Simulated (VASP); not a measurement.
# RuRh (P1) in VASP: single point with PBEsol

Aim: the single point of RuRh with PBEsol.

Everything below comes from runs of VASP 6.6.1. Logs are shortened: lines on timing, memory, paths and dates and some standing lists are left out, and cuts for length are marked.

## 1. The cell of the first run

The typed cell holds 8 atoms: a = 5.419 Å, b = 5.419 Å, c = 4.298 Å, α = 90.00°, β = 90.00°, γ = 120.00°.

## 2. Single point, PBEsol

Contents of INCAR:

```
SYSTEM = RuRh
PREC     = Accurate       ! precision mode
ENCUT    = 400            ! plane-wave cutoff, eV
EDIFF    = 1E-6           ! SCF threshold, eV
ISMEAR   = 1              ! smearing method
SIGMA    = 0.05           ! smearing width, eV
LREAL    = .False.        ! projectors in reciprocal space
LASPH    = .True.         ! aspherical terms in the spheres
NELM     = 120            ! most SCF steps
ALGO     = Normal         ! electronic algorithm
ISIF     = 2              ! what is computed and relaxed
LWAVE    = .False.        ! write WAVECAR
LCHARG   = .False.        ! write CHGCAR
GGA      = PS             ! functional
NBANDS   = 68             ! bands
GGA_COMPAT= .False.
```

Contents of KPOINTS:

```
Automatic mesh
0
Gamma
  2 2 2
  0 0 0
```

Contents of POSCAR:

```
RuRh
1.0
    5.4188300400      0.0000000000      0.0000000000
   -2.7094150200      4.6928444800      0.0000000000
    0.0000000000      0.0000000000      4.2983681000
Ru Rh
4 4
Direct
   -0.0175276155     -0.0067609315      0.5002098354
    0.0123344429      0.5103951367      0.4924808557
    0.4893982042     -0.0112435007      0.4925995054
    0.5083329129      0.5050738438      0.5110616282
    0.3421654856      0.1811072162      0.0022175858
    0.3402308061      0.6534066946      0.0094412575
    0.8225807447      0.1615493552     -0.0006662994
    0.8356853999      0.6730936884     -0.0074095562
```

Potentials or basis: VASP PAW PBE potentials, release 64 (Ru_pv, Rh_pv).

Command:

```
$ cat potpaw_PBE.64/Ru_pv/POTCAR potpaw_PBE.64/Rh_pv/POTCAR > POTCAR
$ mpirun -np 1 vasp_std > vasp.out
```

OUTCAR:

```text
SYSTEM = RuRh
   PREC = Accurate
   ENCUT = 400
   EDIFF = 1E-6
   ISMEAR = 1
   LREAL = .False.
   LASPH = .True.
   NELM = 120
   ISIF = 2
   GGA = PS

 ion  position               nearest neighbor table
   1  0.982  0.993  0.500-   8 2.60   4 2.61   7 2.64   7 2.65   8 2.65   3 2.66   2 2.70   2 2.73
                             5 2.73   5 2.74   3 2.76   4 2.81
   2  0.012  0.510  0.492-   6 2.59   3 2.59   8 2.67   8 2.68   7 2.68   1 2.70   4 2.70   6 2.71
                             4 2.72   1 2.73   7 2.73   3 2.83
   3  0.489  0.989  0.493-   2 2.59   6 2.61   7 2.63   5 2.65   1 2.66   4 2.67   7 2.68   5 2.71
                             6 2.72   4 2.75   1 2.76   2 2.83
   4  0.508  0.505  0.511-   8 2.58   5 2.60   6 2.61   1 2.61   6 2.62   5 2.66   3 2.67   2 2.70
                             8 2.71   2 2.72   3 2.75   1 2.81
   5  0.342  0.181  0.002-   6 2.56   4 2.60   3 2.65   7 2.66   4 2.66   8 2.67   3 2.71   1 2.73
                             1 2.74   8 2.75   7 2.76   6 2.85
   6  0.340  0.653  0.009-   5 2.56   2 2.59   4 2.61   3 2.61   4 2.62   8 2.63   7 2.69   2 2.71
                             3 2.72   7 2.74   8 2.79   5 2.85
   7  0.823  0.162  0.999-   3 2.63   1 2.64   1 2.65   5 2.66   2 2.68   3 2.68   8 2.68   6 2.69
                             2 2.73   8 2.74   6 2.74   5 2.76
   8  0.836  0.673  0.993-   4 2.58   1 2.60   6 2.63   1 2.65   5 2.67   2 2.67   2 2.68   7 2.68
                             4 2.71   7 2.74   5 2.75   6 2.79

  LATTYP: Found a hexagonal cell.
 ALAT       =     5.4188300400
 C/A-ratio  =     0.7932280711

  Lattice vectors:

 A1 = (   5.4188300400,   0.0000000000,   0.0000000000)
 A2 = (  -2.7094150200,   4.6928444800,   0.0000000000)
 A3 = (   0.0000000000,   0.0000000000,   4.2983681000)

Analysis of symmetry for initial positions (statically):
=====================================================================
 Subroutine PRICEL returns:
 Original cell was already a primitive cell.

 Routine SETGRP: Setting up the symmetry group for a
 hexagonal supercell.

 Subroutine GETGRP returns: Found  1 space group operations
 (whereof  1 operations were pure point group operations)
 out of a pool of 24 trial point group operations.

The static configuration has the point symmetry C_1 .

Analysis of symmetry for dynamics (positions and initial velocities):
=====================================================================
 Subroutine PRICEL returns:
 Original cell was already a primitive cell.

 Routine SETGRP: Setting up the symmetry group for a
 hexagonal supercell.

 Subroutine GETGRP returns: Found  1 space group operations
 (whereof  1 operations were pure point group operations)
 out of a pool of 24 trial point group operations.

The dynamic configuration has the point symmetry C_1 .

 Subroutine INISYM returns: Found  1 space group operations
 (whereof  1 operations are pure point group operations),
 and found     1 'primitive' translations

----------------------------------------------------------------------------------------

                                     Primitive cell

  volume of cell :     109.3063

  direct lattice vectors                    reciprocal lattice vectors
     5.418830040  0.000000000  0.000000000     0.184541680  0.106545189  0.000000000
    -2.709415020  4.692844480  0.000000000     0.000000000  0.213090377  0.000000000
     0.000000000  0.000000000  4.298368100     0.000000000  0.000000000  0.232646432

  length of vectors
     5.418830040  5.418830046  4.298368100     0.213090377  0.213090377  0.232646432

  position of ions in fractional coordinates (direct lattice)
     0.982472384  0.993239069  0.500209835
     0.012334443  0.510395137  0.492480856
     0.489398204  0.988756499  0.492599505
     0.508332913  0.505073844  0.511061628
     0.342165486  0.181107216  0.002217586
     0.340230806  0.653406695  0.009441258
     0.822580745  0.161549355  0.999333701
     0.835685400  0.673093688  0.992590444

  ion indices of the primitive-cell ions
   primitive index   ion index
                 1           1
                 2           2
                 3           3
                 4           4
                 5           5
                 6           6
                 7           7
                 8           8

----------------------------------------------------------------------------------------

 KPOINTS: Automatic mesh

Automatic generation of k-mesh.
 Grid dimensions read from file:
 generate k-points for:    2    2    2

 Generating k-lattice:

  Cartesian coordinates                     Fractional coordinates (reciprocal lattice)
     0.092270840  0.053272594  0.000000000     0.500000000  0.000000000  0.000000000
     0.000000000  0.106545189  0.000000000     0.000000000  0.500000000  0.000000000
     0.000000000  0.000000000  0.116323216     0.000000000  0.000000000  0.500000000

  Length of vectors
     0.106545189  0.106545189  0.116323216

  Shift w.r.t. Gamma in fractional coordinates (k-lattice)
     0.000000000  0.000000000  0.000000000

 Subroutine IBZKPT returns following result:
 ===========================================

 Found      8 irreducible k-points:

 Following reciprocal coordinates:
            Coordinates               Weight
  0.000000  0.000000  0.000000      1.000000
  0.500000  0.000000  0.000000      1.000000
  0.000000  0.500000  0.000000      1.000000
  0.500000  0.500000  0.000000      1.000000
  0.000000  0.000000  0.500000      1.000000
  0.500000  0.000000  0.500000      1.000000
  0.000000  0.500000  0.500000      1.000000
  0.500000  0.500000  0.500000      1.000000
   k-points           NKPTS =      8   k-points in BZ     NKDIM =      8   number of bands    NBANDS=     68
   number of dos      NEDOS =    301   number of ions     NIONS =      8
   total plane-waves  NPLWV =  36288
   dimension x,y,z NGX =    36 NGY =   36 NGZ =   28
   dimension x,y,z NGXF=    72 NGYF=   72 NGZF=   56
   ions per type =               4   4
   NGX,Y,Z   is equivalent  to a cutoff of  11.04, 11.04, 10.83 a.u.
   NGXF,Y,Z  is equivalent  to a cutoff of  22.09, 22.09, 21.66 a.u.
 SYSTEM =  RuRh
   PREC   = accura    normal or accurate (medium, high low for compatibility)
   ISTART =      0    job   : 0-new  1-cont  2-samecut
   ICHARG =      2    charge: 1-file 2-atom 10-const
   ISPIN  =      1    spin polarized calculation?
   LNONCOLLINEAR =      F non collinear calculations
   LSORBIT =      F    spin-orbit coupling
   LASPH  =      T    aspherical Exc in radial PAW
   ENCUT  =  400.0 eV  29.40 Ry    5.42 a.u.   8.84  8.84  7.01*2*pi/ulx,y,z
   NELM   =    120;   NELMIN=  2; NELMDL= -5     # of ELM steps
   EDIFF  = 0.1E-05   stopping-criterion for ELM
   LREAL  =      F    real-space projection
   EDIFFG = 0.1E-04   stopping-criterion for IOM
   NSW    =      0    number of steps for IOM
   IBRION =     -1    ionic relax: 0-MD 1-quasi-New 2-CG
   NFREE  =      0    steps in history (QN), initial steepest desc. (CG)
   ISIF   =      2    stress and relaxation
   ISYM   =      2    0-nonsym 1-usesym 2-fastsym
   POTIM  = 0.5000    time-step for ionic-motion
   TEBEG  =    0.0;   TEEND  =   0.0 temperature during run
   PSTRESS=    0.0 pullay stress
   NELECT =     116.0000    total number of electrons
   NUPDOWN=      -1.0000    fix difference up-down
   EMIN   =  10.00;   EMAX   =-10.00  energy-range for DOS
   EFERMI =   0.00;   METHOD = LEGACY
   ISMEAR =     1;   SIGMA  =   0.05  broadening in eV -4-tet -1-fermi 0-gaus
   EFERMI_NEDOS =   21; number of points for ismear=-14 and -15
   IALGO  =     38    algorithm
   IMIX   =      4    mixing-type and parameters
     AMIX     =   0.40;   BMIX     =  1.00
     AMIX_MAG =   1.60;   BMIX_MAG =  1.00
  volume/ion in A,a.u.               =      13.66        92.20
  Fermi-wavevector in a.u.,A,eV,Ry     =   1.669856  3.155571 37.938752  2.788420
  Thomas-Fermi vector in A             =   2.755456
   LORBIT       =      0    0 simple, 1 ext, 2 COOP (PROOUT), +10 PAW based schemes
   GGA     = PS    functional components
   LHFCALC =     F    Hartree Fock is set to
   AEXX    =    0.0000 exact exchange contribution
   IVDW    =     0    specifies the selected vdW correction
   LEPSILON=     F    determine dielectric tensor
   LRPA    =     F    only Hartree local field effects (RPA)
 non-spin polarized calculation
 Methfessel and Paxton  Order N= 1 SIGMA  =   0.05
  energy-cutoff  :      400.00
  volume of cell :      109.31
 maximum number of plane-waves:      1996
 NGX is ok and might be reduce to    36
   NGX = 17   NGY = 17   NGZ = 15

 number of electron     115.9999989 magnetization

 Free energy of the ion-electron system (eV)
  ---------------------------------------------------
  ext. energy  EPLUGINS =         0.00000000
  ---------------------------------------------------
  free energy    TOTEN  =       -73.78228055 eV

  energy without entropy =      -73.78102308  energy(sigma->0) =      -73.78186140

 E-fermi :  12.5571     XC(G=0): -14.2353

 val. band max:       12.5551630033   @ k =   0.5000   0.0000   0.5000
 cond. band min:      12.5716550966   @ k =   0.0000   0.0000   0.0000
 fundamental gap:      0.0164920933
 Fermi energy:        12.5570789469

 k-point     1 :       0.0000    0.0000    0.0000
  band No.  band energies     occupation
      1     -34.9367      2.00000
      2     -34.8966      2.00000
      3     -34.8846      2.00000
      4     -34.7407      2.00000
      5     -34.6516      2.00000
      6     -34.6389      2.00000
[... 60 lines left out ...]
     67      15.7114      0.00000
     68      15.7603      0.00000

 k-point     2 :       0.5000    0.0000    0.0000
  band No.  band energies     occupation
      1     -34.8545      2.00000
      2     -34.7956      2.00000
      3     -34.7060      2.00000
      4     -34.6940      2.00000
      5     -34.6682      2.00000
      6     -34.6392      2.00000
[... 415 lines left out ...]
     67      13.7489      0.00000
     68      13.8996      0.00000

 k-point     8 :       0.5000    0.5000    0.5000
  band No.  band energies     occupation
      1     -34.8424      2.00000
      2     -34.8116      2.00000
      3     -34.7252      2.00000
      4     -34.6824      2.00000
      5     -34.6663      2.00000
      6     -34.6510      2.00000
[... 60 lines left out ...]
     67      13.7499      0.00000
     68      13.7773      0.00000

------------------------ aborting loop because EDIFF is reached ----------------------------------------

  FORCE on cell =-STRESS in cart. coord.  units (eV):
  Direction    XX          YY          ZZ          XY          YZ          ZX
  --------------------------------------------------------------------------------------
  -------------------------------------------------------------------------------------
  Total       -7.3797900     -6.9157616     -1.3496945     -0.1647159     -0.3841763     -0.0688807
  in kB     -108.1706126   -101.3690322    -19.7833918     -2.4143529     -5.6311336     -1.0096310
  external PRESSURE =     -76.4410122 kB  Pullay stress =       0.0000000 kB

 VOLUME and BASIS-vectors are now :
 -----------------------------------------------------------------------------
  energy-cutoff  :      400.00
  volume of cell :      109.31
      direct lattice vectors                 reciprocal lattice vectors
     5.418830040  0.000000000  0.000000000     0.184541680  0.106545189  0.000000000
    -2.709415020  4.692844480  0.000000000     0.000000000  0.213090377  0.000000000
     0.000000000  0.000000000  4.298368100     0.000000000  0.000000000  0.232646432

 POSITION                                       TOTAL-FORCE (eV/Angst)
 -----------------------------------------------------------------------------------
      2.63275      4.66112      2.15009         1.183298      0.549947     -0.206059
     -1.31603      2.39520      2.11686        -0.641772     -0.545229      0.290644
     -0.02699      4.64008      2.11737         0.112180      0.325830      0.590598
      1.38612      2.37023      2.19673        -0.412118     -0.209486     -0.624257
      1.36344      0.84991      0.00953        -0.199669     -1.189105     -0.085710
      0.07330      3.06634      0.04058        -1.078149      0.789276     -0.715598
      4.01972      0.75813      4.29550         0.352366      0.711395      0.021409
      2.70475      3.15872      4.26652         0.683865     -0.432629      0.728974
 -----------------------------------------------------------------------------------
    total drift:                                0.000395      0.000192      0.000915

  FREE ENERGIE OF THE ION-ELECTRON SYSTEM (eV)
  ---------------------------------------------------
  free  energy   TOTEN  =       -73.7822805523 eV

  energy  without entropy=      -73.7810230849  energy(sigma->0) =      -73.78186140
```

Wall time 43 s (1 thread of AMD EPYC 9R45 (Zen 5), shared host); peak memory 0.16 GiB.

What came out:

```
Free energy            : -73.7823 eV
Pressure               : -7.6 GPa
Largest force          : 1.516 eV/Å
Band gap on the k mesh : zero (bands 58 and 59 overlap by 0.92 eV)
```

Forces on the atoms (eV/Å):
```
Ru   1.183  0.550 -0.206
Ru  -0.642 -0.545  0.291
Ru   0.112  0.326  0.591
Ru  -0.412 -0.209 -0.624
Rh  -0.200 -1.189 -0.086
Rh  -1.078  0.789 -0.716
Rh   0.352  0.711  0.021
Rh   0.684 -0.433  0.729
```

Caveat: the k points lie up to 0.73 Å⁻¹ apart, too coarse for converged energies and pressures of a metal; the PAW data sets were made with another functional, which shifts forces and pressure a little.
